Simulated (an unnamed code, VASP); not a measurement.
**BaSn5 in two plane-wave programs**

Wanted: the spread between two codes on one cell, functional and k mesh. The cell is taken from a series of VASP runs on this material, whose earlier steps may have relaxed, scaled or displaced it; both programs get it as it stands.

Main program and level: unnamed code; plane waves, with VASP 6.6.1 beside it; band structure at PBEsol, single point at PBEsol and band structure at PBEsol, spin-orbit coupling.

## Step 1: The starting structure

It takes space group P6/mmm (No. 191, hexagonal). Conventional cell: a = 5.361 Å, b = 5.361 Å, c = 7.060 Å, α = 90.00°, β = 90.00°, γ = 120.00°. Nearest to Ba lie 14 Sn at 3.53 to 3.72 Å. Nearest to Sn lie 7 Sn at 2.93 to 3.42 Å and 3 Ba at 3.72 Å. Nearest to Sn lie 12 Sn at 3.42 Å and 2 Ba at 3.53 Å. Farther neighbours are not listed.

## Step 2: VASP: band structure, PBEsol

A single point gives forces, pressure and levels at one fixed geometry, so differences don't come from the geometry; what else differs is listed under the comparison.

Lines of VASP's logs that name or quote its potential files are left out.

File INCAR:

```
SYSTEM = BaSn5
PREC = Accurate
ENCUT = 400
EDIFF = 1E-06
NELM = 100
ISMEAR = 1
SIGMA = 0.2
LREAL = .FALSE.
ALGO = Normal
GGA = PS
NBANDS = 59
LORBIT = 11
LWAVE = .FALSE.
LCHARG = .FALSE.
KPAR = 4
```

File POSCAR:

```
BaSn5
1.0
    5.3605426925      0.0000000000      0.0000000000
   -2.6802713462      4.6423661498      0.0000000000
    0.0000000000      0.0000000000      7.0599837951
Ba Sn
1 5
Direct
    0.0000000000      0.0000000000      0.5000000000
    0.6666666700      0.3333333300      0.7927131613
    0.0000000000      0.0000000000      0.0000000000
    0.6666666700      0.3333333300      0.2072868387
    0.3333333300      0.6666666700      0.2072868387
    0.3333333300      0.6666666700      0.7927131613
```

File KPOINTS:

```
Automatic mesh
0
Gamma
6 6 4
0 0 0
```

File KPOINTS_OPT:

```
Line mode
16
Line-mode
Reciprocal
  0.00000000   0.00000000   0.00000000 GAMMA
  0.50000000   0.00000000   0.00000000 M

  0.50000000   0.00000000   0.00000000 M
  0.33333333   0.33333333   0.00000000 K

  0.33333333   0.33333333   0.00000000 K
  0.00000000   0.00000000   0.00000000 GAMMA

  0.00000000   0.00000000   0.00000000 GAMMA
  0.00000000   0.00000000   0.50000000 A

  0.00000000   0.00000000   0.50000000 A
  0.50000000   0.00000000   0.50000000 L

  0.50000000   0.00000000   0.50000000 L
  0.33333333   0.33333333   0.50000000 H

  0.33333333   0.33333333   0.50000000 H
  0.00000000   0.00000000   0.50000000 A

  0.50000000   0.00000000   0.50000000 L
  0.50000000   0.00000000   0.00000000 M

  0.33333333   0.33333333   0.00000000 K
  0.33333333   0.33333333   0.50000000 H
```

Potentials, in the order of the species: Ba_sv and Sn_d (PBE family, release 64).

Started as:

```bash
> mpirun -np 4 vasp_std
```

Numbers of over 12 decimals in the logs are rounded to 6 here.

The log of the run:

```text
[banner, memory and clock lines left out]
running    4 mpi-ranks, on    1 nodes
 distrk:  each k-point on    1 cores,    4 groups
 distr:  one band on    1 cores,    1 groups

 POSCAR found type information on POSCAR BaSn
 POSCAR found :  2 types and       6 ions
|                                                                             |
|               ----> ADVICE to this user running VASP <----                  |
|                                                                             |
|     You enforced a specific xc type in the INCAR file but a different       |
|     [... a line on the potential file left out ...]
|     I HOPE YOU KNOW WHAT YOU ARE DOING!                                     |
|                                                                             |

 LDA part: xc-table for (Slater+PW92), standard interpolation
 POSCAR, INCAR and KPOINTS ok, starting setup
 FFT: planning ... GRIDC
 FFT: planning ... GRID_SOFT
 FFT: planning ... GRID
 WAVECAR not read
 entering main loop
       N       E                     dE             d eps       ncg     rms          rms(c)
DAV:   1     0.834924831651E+03    0.83492E+03   -0.31312E+04  2666   0.169E+03
DAV:   2     0.111191132394E+03   -0.72373E+03   -0.68767E+03  2486   0.508E+02
DAV:   3    -0.176535697438E+02   -0.12884E+03   -0.12540E+03  2893   0.179E+02
DAV:   4    -0.253816874331E+02   -0.77281E+01   -0.76369E+01  3225   0.472E+01
DAV:   5    -0.257078367559E+02   -0.32615E+00   -0.32549E+00  3612   0.857E+00    0.541E+00
DAV:   6    -0.255527184399E+02    0.15512E+00   -0.21478E-01  3320   0.373E+00    0.296E+00
DAV:   7    -0.255091649658E+02    0.43553E-01   -0.12470E-01  3241   0.252E+00    0.416E-01
DAV:   8    -0.255068061329E+02    0.23588E-02   -0.14557E-02  3129   0.890E-01    0.170E-01
DAV:   9    -0.255068517557E+02   -0.45623E-04   -0.13002E-03  3417   0.190E-01    0.520E-02
DAV:  10    -0.255068554007E+02   -0.36450E-05   -0.70007E-05  3209   0.466E-02    0.173E-02
DAV:  11    -0.255068577915E+02   -0.23908E-05   -0.83457E-06  3046   0.180E-02    0.338E-03
DAV:  12    -0.255068575593E+02    0.23214E-06   -0.57530E-07  1572   0.601E-03
   1 F= -.25506858E+02 E0= -.25504160E+02  d E =-.809222E-02
 Start KPOINTS_OPT (optional k-point list driver)
k-point batch [1-21\144]
       N       E                     dE             ncg
DAV:   1     0.261404226219E+04   -0.19047E+05     2693
DAV:   2    -0.127849161353E+05   -0.15399E+05     2478
DAV:   3    -0.155327298448E+05   -0.27478E+04     2912
DAV:   4    -0.157015075132E+05   -0.16878E+03     3220
DAV:   5    -0.157085583352E+05   -0.70508E+01     3465
DAV:   6    -0.157087009170E+05   -0.14258E+00     3328
DAV:   7    -0.157087043476E+05   -0.34306E-02     3513
DAV:   8    -0.157087044139E+05   -0.66324E-04     3346
DAV:   9    -0.157087044154E+05   -0.14180E-05     2057
DAV:  10    -0.157087044157E+05   -0.30866E-06     1670
[...]
k-point batch [127-144\144]
       N       E                     dE             ncg
DAV:   1     0.687434231089E+04   -0.29501E+05     2332
DAV:   2    -0.627537516514E+04   -0.13150E+05     2124
DAV:   3    -0.864621870240E+04   -0.23708E+04     2436
DAV:   4    -0.878854352459E+04   -0.14232E+03     2848
DAV:   5    -0.879425713140E+04   -0.57136E+01     3200
DAV:   6    -0.879432814252E+04   -0.71011E-01     2930
DAV:   7    -0.879433030968E+04   -0.21672E-02     3149
DAV:   8    -0.879433034688E+04   -0.37195E-04     2890
DAV:   9    -0.879433034792E+04   -0.10417E-05     1802
DAV:  10    -0.879433034817E+04   -0.25112E-06     1544
```

Hardware: 4 MPI ranks of Intel Xeon 6975P-C (Granite Rapids), shared host.

Parts of OUTCAR (step 2):

```text
ion  position               nearest neighbor table
   1  0.000  0.000  0.500-   3 3.53   3 3.53   4 3.72   5 3.72   6 3.72   2 3.72   5 3.72   6 3.72
                             2 3.72   4 3.72   2 3.72   4 3.72   5 3.72   6 3.72
   2  0.667  0.333  0.793-   4 2.93   6 3.09   6 3.09   6 3.09   3 3.42   3 3.42   3 3.42   1 3.72
                             1 3.72   1 3.72
   3  0.000  0.000  0.000-   2 3.42   4 3.42   5 3.42   6 3.42   5 3.42   6 3.42   2 3.42   4 3.42
                             2 3.42   4 3.42   5 3.42   6 3.42   1 3.53   1 3.53
   4  0.667  0.333  0.207-   2 2.93   5 3.09   5 3.09   5 3.09   3 3.42   3 3.42   3 3.42   1 3.72
                             1 3.72   1 3.72
   5  0.333  0.667  0.207-   6 2.93   4 3.09   4 3.09   4 3.09   3 3.42   3 3.42   3 3.42   1 3.72
                             1 3.72   1 3.72
   6  0.333  0.667  0.793-   5 2.93   2 3.09   2 3.09   2 3.09   3 3.42   3 3.42   3 3.42   1 3.72
                             1 3.72   1 3.72

  LATTYP: Found a hexagonal cell.
 ALAT       =     5.3605426925
 C/A-ratio  =     1.3170278086

 Subroutine GETGRP returns: Found 24 space group operations
 (whereof 24 operations were pure point group operations)

The static configuration has the point symmetry D_6h.

 Found     21 irreducible k-points:

   k-points           NKPTS =     21   k-points in BZ     NKDIM =     21   number of bands    NBANDS=     59

   dimension x,y,z NGX =    36 NGY =   36 NGZ =   48
   dimension x,y,z NGXF=    72 NGYF=   72 NGZF=   96

   ENCUT  =  400.0 eV  29.40 Ry    5.42 a.u.   8.74  8.74 11.51*2*pi/ulx,y,z

   NELECT =      80.0000    total number of electrons

 k-points in reciprocal lattice and weights: Automatic mesh
   0.00000000  0.00000000  0.00000000       0.007
   0.16666667  0.00000000  0.00000000       0.042
   0.33333333  0.00000000  0.00000000       0.042
   0.50000000  0.00000000  0.00000000       0.021
   0.16666667  0.16666667  0.00000000       0.042
   0.33333333  0.16666667  0.00000000       0.083
   0.33333333  0.33333333  0.00000000       0.014
   0.00000000  0.00000000  0.25000000       0.014
   0.16666667  0.00000000  0.25000000       0.083
[...]
0.33333333  0.16666667  0.50000000       0.083
   0.33333333  0.33333333  0.50000000       0.014

 average (electrostatic) potential at core
       1 -33.2511       2 -99.8633       3 -99.8063       4 -99.8633       5 -99.8633
       6 -99.8633

 E-fermi :   6.7624

 k-point     1 :       0.0000    0.0000    0.0000
  band No.  band energies     occupation
    ...
     37       4.0530      2.00000
     38       5.0791      2.00000
     39       5.0791      2.00000
     40       6.0288      2.00000
     41       6.0288      2.00000
     42       6.8926      0.11674
     43       7.2727     -0.00183
     44       7.2727     -0.00183
     45       7.4947     -0.00000
     46       9.0375     -0.00000
    ...

 k-point     2 :       0.1667    0.0000    0.0000
  band No.  band energies     occupation
    ...
     37       4.7402      2.00000
     38       5.4763      2.00000
     39       5.9051      2.00000
     40       6.0534      2.00001
     41       6.0589      2.00001
     42       6.8593      0.27701
     43       7.4837     -0.00000
     44       8.1700     -0.00000
     45       8.9623     -0.00000
     46       9.3585     -0.00000
    ...

 k-point     3 :       0.3333    0.0000    0.0000
  band No.  band energies     occupation
    ...
     36       3.4321      2.00000
     37       4.9128      2.00000
     38       5.1782      2.00000
     39       5.8320      2.00000
     40       6.3223      2.00794
     41       7.2944     -0.00110
     42       8.9335     -0.00000
     43       8.9717     -0.00000
     44       9.4661     -0.00000
     45       9.7245     -0.00000
    ...

  Total        0.0108315      0.0108315     -0.0152462      0.0000000      0.0000000      0.0000000
  in kB        0.0987755      0.0987755     -0.1390339      0.0000000      0.0000000      0.0000000
  external PRESSURE =       0.0195057 kB  Pullay stress =       0.0000000 kB

  energy-cutoff  :      400.00
  volume of cell :      175.69
      direct lattice vectors                 reciprocal lattice vectors
     5.360542693  0.000000000  0.000000000     0.186548276  0.107703698  0.000000000
    -2.680271346  4.642366150  0.000000000     0.000000000  0.215407395  0.000000000
     0.000000000  0.000000000  7.059983795     0.000000000  0.000000000  0.141643385

 POSITION                                       TOTAL-FORCE (eV/Angst)
 -----------------------------------------------------------------------------------
      0.00000      0.00000      3.52999        -0.000000      0.000000      0.000000
      2.68027      1.54746      5.59654         0.000000     -0.000000     -0.002392
      0.00000      0.00000      0.00000        -0.000000      0.000000      0.000000
      2.68027      1.54746      1.46344        -0.000000     -0.000000      0.002392
     -0.00000      3.09491      1.46344         0.000000      0.000000      0.002392
     -0.00000      3.09491      5.59654         0.000000      0.000000     -0.002392
 -----------------------------------------------------------------------------------
    total drift:                               -0.000000      0.000000      0.000000

  FREE ENERGIE OF THE ION-ELECTRON SYSTEM (eV)
  ---------------------------------------------------
  free  energy   TOTEN  =       -25.5068575593 eV

  energy  without entropy=      -25.4987653417  energy(sigma->0) =      -25.50416015

 total charge
# of ion       s       p       d       tot
------------------------------------------
    1        2.001   5.563   0.380   7.944
    2        1.231   1.043   9.974  12.247
    3        1.295   0.927   9.968  12.189
    4        1.231   1.043   9.974  12.247
    5        1.231   1.043   9.974  12.247
    6        1.231   1.043   9.974  12.247
--------------------------------------------------
tot          8.219  10.661  50.242  69.121

[... 3 further parts left out ...]
```

Harder data sets than Ba_sv exist (the GW ones), and pressures, volumes and forces can shift noticeably with them.

## Step 3: unnamed code: band structure, PBEsol

The unnamed code runs on its default PAW (the set named soft_2) files.

The same cell, functional, mesh and smearing now go to the unnamed code, which takes its cutoff from its data sets.

File input.yaml:

```yaml
crystal:
  lattice:
    - [5.3605426925, 0.0, 0.0]
    - [-2.6802713462, 4.6423661498, 0.0]
    - [0.0, 0.0, 7.0599837951]
  atoms:
    - { symbol: Ba, position: [0.0, 0.0, 0.5] }
    - { symbol: Sn, position: [0.66666667, 0.33333333, 0.7927131613] }
    - { symbol: Sn, position: [0.0, 0.0, 0.0] }
    - { symbol: Sn, position: [0.66666667, 0.33333333, 0.2072868387] }
    - { symbol: Sn, position: [0.33333333, 0.66666667, 0.2072868387] }
    - { symbol: Sn, position: [0.33333333, 0.66666667, 0.7927131613] }
hamiltonian:
  xc: pbesol
  pseudopotentials: { kind: paw }
kpoints:
  mp_grid: { grid: [6, 6, 4] }
  band_path:
    path:
      - [0.0, 0.0, 0.0]
      - [0.13333, 0.0, 0.0]
      - [0.3, 0.0, 0.0]
      - [0.46667, 0.0, 0.0]
      - [0.46667, 0.06667, 0.0]
      - [0.41111, 0.17778, 0.0]
      - [0.35556, 0.28889, 0.0]
      - [0.28889, 0.28889, 0.0]
      - [0.17778, 0.17778, 0.0]
      - [0.06667, 0.06667, 0.0]
      - [0.0, 0.0, 0.03333]
      - [0.0, 0.0, 0.2]
      - [0.0, 0.0, 0.36667]
      - [0.0, 0.0, 0.5]
      - [0.16667, 0.0, 0.5]
      - [0.3, 0.0, 0.5]
      - [0.46667, 0.0, 0.5]
      - [0.46667, 0.06667, 0.5]
      - [0.41111, 0.17778, 0.5]
      - [0.35556, 0.28889, 0.5]
      - [0.28889, 0.28889, 0.5]
      - [0.17778, 0.17778, 0.5]
      - [0.06667, 0.06667, 0.5]
      - [0.5, 0.0, 0.46667]
      - [0.5, 0.0, 0.3]
      - [0.5, 0.0, 0.13333]
      - [0.33333, 0.33333, 0.0]
      - [0.33333, 0.33333, 0.16667]
      - [0.33333, 0.33333, 0.33333]
      - [0.33333, 0.33333, 0.5]
    npoints: 1
scf:
  occupations: { method: methfessel_paxton, width: 0.2 }
  n_extra_bands: 9
output:
  forces: true
  stress: true
  eigenvalues: true
```

Started as:

```bash
> dft run input.yaml --threads 4 --pin off --max-ram 9216MiB --backend cpu --events-out ev --progress --plain --runs-dir out
```

The log of the run:

```text
scf.n_extra_bands = 9 over 40 filled bands (N_el = 80.0): the run solves 49 bands
Engine: dft, aarch64-unknown-linux-gnu
Pseudopotentials: kind: paw
Pseudopotential: Ba, paw, valence charge 10, recommended cutoff 420 eV (normal), Ba.paw
Pseudopotential: Sn, paw, valence charge 14, recommended cutoff 420 eV (normal), Sn.paw
Functional definition: PBEsol
  exchange = pbesol_x
  correlation = pbesol_c
Crystal: 6 atoms, lattice volume = 175.692 Å³
Basis set: ecut = 420 eV, 3437 PW (Γ), exchange–correlation on 72×72×96 points (8 copies of the dense FFT grid, shifted against one another)
Bands: 49, of which v1, the nominal top of the filled ones, is band 40 counted from 1 (39 counted from 0)
Symmetry: 24 space group operations
Space group: P6/mmm (ITA 191), of the structure as read, at distance tolerance 5.6e-5 Å
k-points: 21 of 144
Non-local potential: Ba, projectors of the file, l = 0: 3, l = 1: 2, l = 2: 2, l = 3: 2
Non-local potential: Sn, projectors of the file, l = 0: 2, l = 1: 2, l = 2: 2, l = 3: 2
PAW form: soft (Blöchl's): semilocal exchange-correlation on the pseudo side does not see the compensation charge
PAW frozen core: Ba, regenerated for the run's functional, and the local potential with it (the file was generated under x = pbe(κ = 0.804, μ = 0.219515), c = pbe(β = 0.066725))
PAW frozen core: Sn, regenerated for the run's functional, and the local potential with it (the file was generated under x = pbe(κ = 0.804, μ = 0.219515), c = pbe(β = 0.066725))
PAW one-centre angular grid: Ba, 194 points (default); XC on 64 Gauss nodes
PAW one-centre angular grid: Sn, 590 points (default); XC on 64 Gauss nodes
Initial density: superposition of atomic densities (neutral atoms: chi_scale 0, normalization atom), corrected by the library's trained network
Initial wavefunctions: pseudopotential atomic-orbital guess
Functional: x = pbesol(κ = 0.804, μ = 0.123457), c = pbesol(β = 0.046)
SCF iter   1: F=—  HF=-35613.664443 eV  |F-HF|=—  |Δ(HF+E_count)|=         —  Δρ=2.76e-3  dr2=2.03e-2  ethr=1.77e-3  ⟨swp⟩=9.8  Hψ=4627  notcnv=0
preconditioner: auto → Kerker (q_TF=auto, 2.393 Å⁻¹)  [metal: Δε(μ)=0.075 eV  Ē_g=18.241 eV  σ=0.200 eV  W_gap=0.31  n_scr=40 (ndim 8)  ℏωp=24.7 eV  f_vac=0.000  D(μ)=3.43/eV (n_scr^D=22)]
SCF iter   2: F=—  HF=-35613.654603 eV  |F-HF|=—  |Δ(HF+E_count)|=   9.84e-3  S|Δr|=    0.00e0  Δρ=1.98e-3  dr2=9.02e-3  ethr=2.54e-5  ⟨swp⟩=2.4  Hψ=2032  notcnv=0  defer=1
SCF iter   3: F=—  HF=-35613.653391 eV  |F-HF|=—  |Δ(HF+E_count)|=   1.21e-3  S|Δr|=    0.00e0  Δρ=1.21e-3  dr2=1.51e-3  ethr=1.13e-5  ⟨swp⟩=2.0  Hψ=1808  notcnv=0  defer=1
SCF iter   4: F=—  HF=-35613.652267 eV  |F-HF|=—  |Δ(HF+E_count)|=   1.12e-3  S|Δr|=    0.00e0  Δρ=4.23e-4  dr2=2.70e-4  ethr=1.89e-6  ⟨swp⟩=2.0  Hψ=1767  notcnv=0  defer=1
SCF iter   5: F=—  HF=-35613.652155 eV  |F-HF|=—  |Δ(HF+E_count)|=   1.12e-4  S|Δr|=    0.00e0  Δρ=1.70e-4  dr2=6.81e-5  ethr=3.37e-7  ⟨swp⟩=2.0  Hψ=1807  notcnv=0  defer=1
SCF iter   6: F=—  HF=-35613.652130 eV  |F-HF|=—  |Δ(HF+E_count)|=   2.49e-5  S|Δr|=    0.00e0  Δρ=6.58e-5  dr2=1.36e-5  ethr=8.51e-8  ⟨swp⟩=2.0  Hψ=1804  notcnv=0  defer=1
SCF iter   7: F=—  HF=-35613.652128 eV  |F-HF|=—  |Δ(HF+E_count)|=   2.67e-6  S|Δr|=    0.00e0  Δρ=5.30e-5  dr2=4.30e-6  ethr=1.71e-8  ⟨swp⟩=2.0  Hψ=1396  notcnv=0  defer=1
SCF iter   8: F=—  HF=-35613.652126 eV  |F-HF|=—  |Δ(HF+E_count)|=   2.20e-6  S|Δr|=    0.00e0  Δρ=1.09e-5  dr2=1.81e-7  ethr=5.37e-9  ⟨swp⟩=2.0  Hψ=1806  notcnv=0  defer=1
SCF iter   9: F=-35613.652125 eV  HF=-35613.652125 eV  |F-HF|=9.41e-9  |Δ(HF+E_count)|=   9.50e-8  S|Δr|=    0.00e0  Δρ=2.23e-6  dr2=8.51e-9  ethr=1.25e-10  ⟨swp⟩=10.5  Hψ=4895  notcnv=0
SCF 1 converged in 9 iterations: F = -35613.652125 eV  dr2 = 8.51e-9
  greatest PAW one-centre occupation: 0.991 electrons in one spin orbital (limit 2), on the Sn atom at site 2 (counted from 0), in its partial waves of l = 2
NSCF: frozen V_eff on 30 k-points
SCF converged after 9 iterations
Stability not checked: this state was not tested for a lower state beside it, because cold or Methfessel-Paxton smearing, or corrected tetrahedra, fill the levels in a way that the test cannot read (fill_not_monotonic; see scf.lower_state_search)
Free energy (F): -35613.652125 eV
Harris-Foulkes:  -35613.652125 eV  (|F-HF|=9.41e-9)
Internal energy: -35613.643959 eV  (E = F + TS)
E sigma→0 (E₀):  -35613.650084 eV
Entropy (-TS):   -0.008166 eV (-1.361 meV/atom)
Fermi energy:    10.377102 eV
--- Per-component energies (eV) ---
  E_band       = -458.905105
  E_kinetic    = 1105.786307
  E_local      = -5248.103283  (includes V_loc(G=0)·N_el)
  E_nonlocal   = -95.021539
  E_hartree    = 3104.065158
  E_xc         = -2065.681029
  E_vxc        = -623.395843  (∫ρ·V_xc dr)
  E_paw        = -25463.311099  (= ΣΔE_a)
  E_vpaw       = -1806.309838  (= ΣTr[D̂ρ^β])
  E_aug_tail   = -0.000004  (compensation charges beyond the density's cutoff)
  E_ewald      = -6952.954102
  E_core_change = 1.575632  (= ΣΔE_core)
  E_smearing   = -0.008166  (= −TS)
  E_closure    = -0.000000  (closes the sum)
  Σ components = -35613.652125   (vs F -35613.652125, Δ=0.00e0)
--- Forces (eV/Å), atoms counted from 1 ---
  atom   1  Ba     0.00000000     0.00000000     0.00000000
  atom   2  Sn    -0.00000000    -0.00000000    -0.01519983
  atom   3  Sn     0.00000000     0.00000000     0.00000000
  atom   4  Sn    -0.00000000    -0.00000000     0.01519983
  atom   5  Sn     0.00000000     0.00000000     0.01519983
  atom   6  Sn     0.00000000     0.00000000    -0.01519983
  max |Σ_I F_I| component: 1.85e-17 eV/Å
--- Stress (GPa, compression-positive) ---
       -0.156385       0.000000       0.000000
        0.000000      -0.156385      -0.000000
        0.000000      -0.000000      -0.287382
  P = ⅓ Tr σ = -0.2001 GPa (-2.001 kbar)
--- Band table (eV; the first three rows and the last of 21) ---
  k-point 0: bands = [... 36 lower, 7.6840, 8.6987, 8.6987, 9.6268, 9.6268, 10.4806, 10.9148, 10.9148, ... 5 higher]
  k-point 1: bands = [... 36 lower, 7.8296, 8.5430, 8.5430, 9.2340, 9.2340, 9.9450, 11.2708, 11.4408, ... 5 higher]
  k-point 2: bands = [... 36 lower, 8.4169, 8.4169, 8.7938, 8.8023, 8.8023, 8.9177, 11.4301, 12.2814, ... 5 higher]
  k-point 20: bands = [... 36 lower, 9.2481, 9.2481, 9.8283, 9.8283, 11.0119, 11.0119, 11.0472, 12.8394, ... 5 higher]
```

It took 6.4 s on 4 threads of Arm Neoverse V1, shared host; peak memory 0.6 GiB.

## Step 4: Differences

Known differences besides the potentials themselves: the cutoff is 420 eV in the unnamed code and 400 eV in VASP; the unnamed code makes its cores anew for this functional, VASP keeps those of its PBE data sets; VASP leaves aspherical gradient terms in its spheres out (LASPH is not set), the unnamed code keeps them. Total energies have different zeros and are not compared.

Both answers:

```tsv
quantity	unnamed code	VASP	difference
pressure (GPa)	-0.20	0.00	-0.20
```

At this near-relaxed geometry the largest component of a force difference is 13 meV/Å. Levels from 3 eV below to 2 eV above the Fermi level differ by 15 meV r.m.s. and 56 meV at most; each VASP level is matched to the nearest of the unnamed code, which flatters the figure a little.

## Step 5: Other set-ups

Further runs change the set-up of one program: the unnamed code's method, potentials or start, or VASP's data sets, cutoff or form of LDA. The table gives the unnamed code less VASP for each quantity, since a change that brings one quantity closer may part another.

```tsv
run	r.m.s. force difference (meV/Å)	pressure (GPa)
as above	6.0	-0.20
The unnamed code's all-electron LAPW method	5.9	-0.20
```

The further unnamed-code run took 42 s on 4 threads of Arm Neoverse V1, shared host.

[end of part 1 of 2]

[Lines on the potential files, build, host, timing and source positions are cut from VASP's logs without a mark.]

[Logs are printed without paths, hosts, clocks, repeated set-up lines and the standing remarks that a program may print on its own settings, such as how far it seeks lower states.]

[Hosts, paths, dates, database ids (printed as entryN), source tags and the programs' standing remarks are cut or masked in the printed files.]
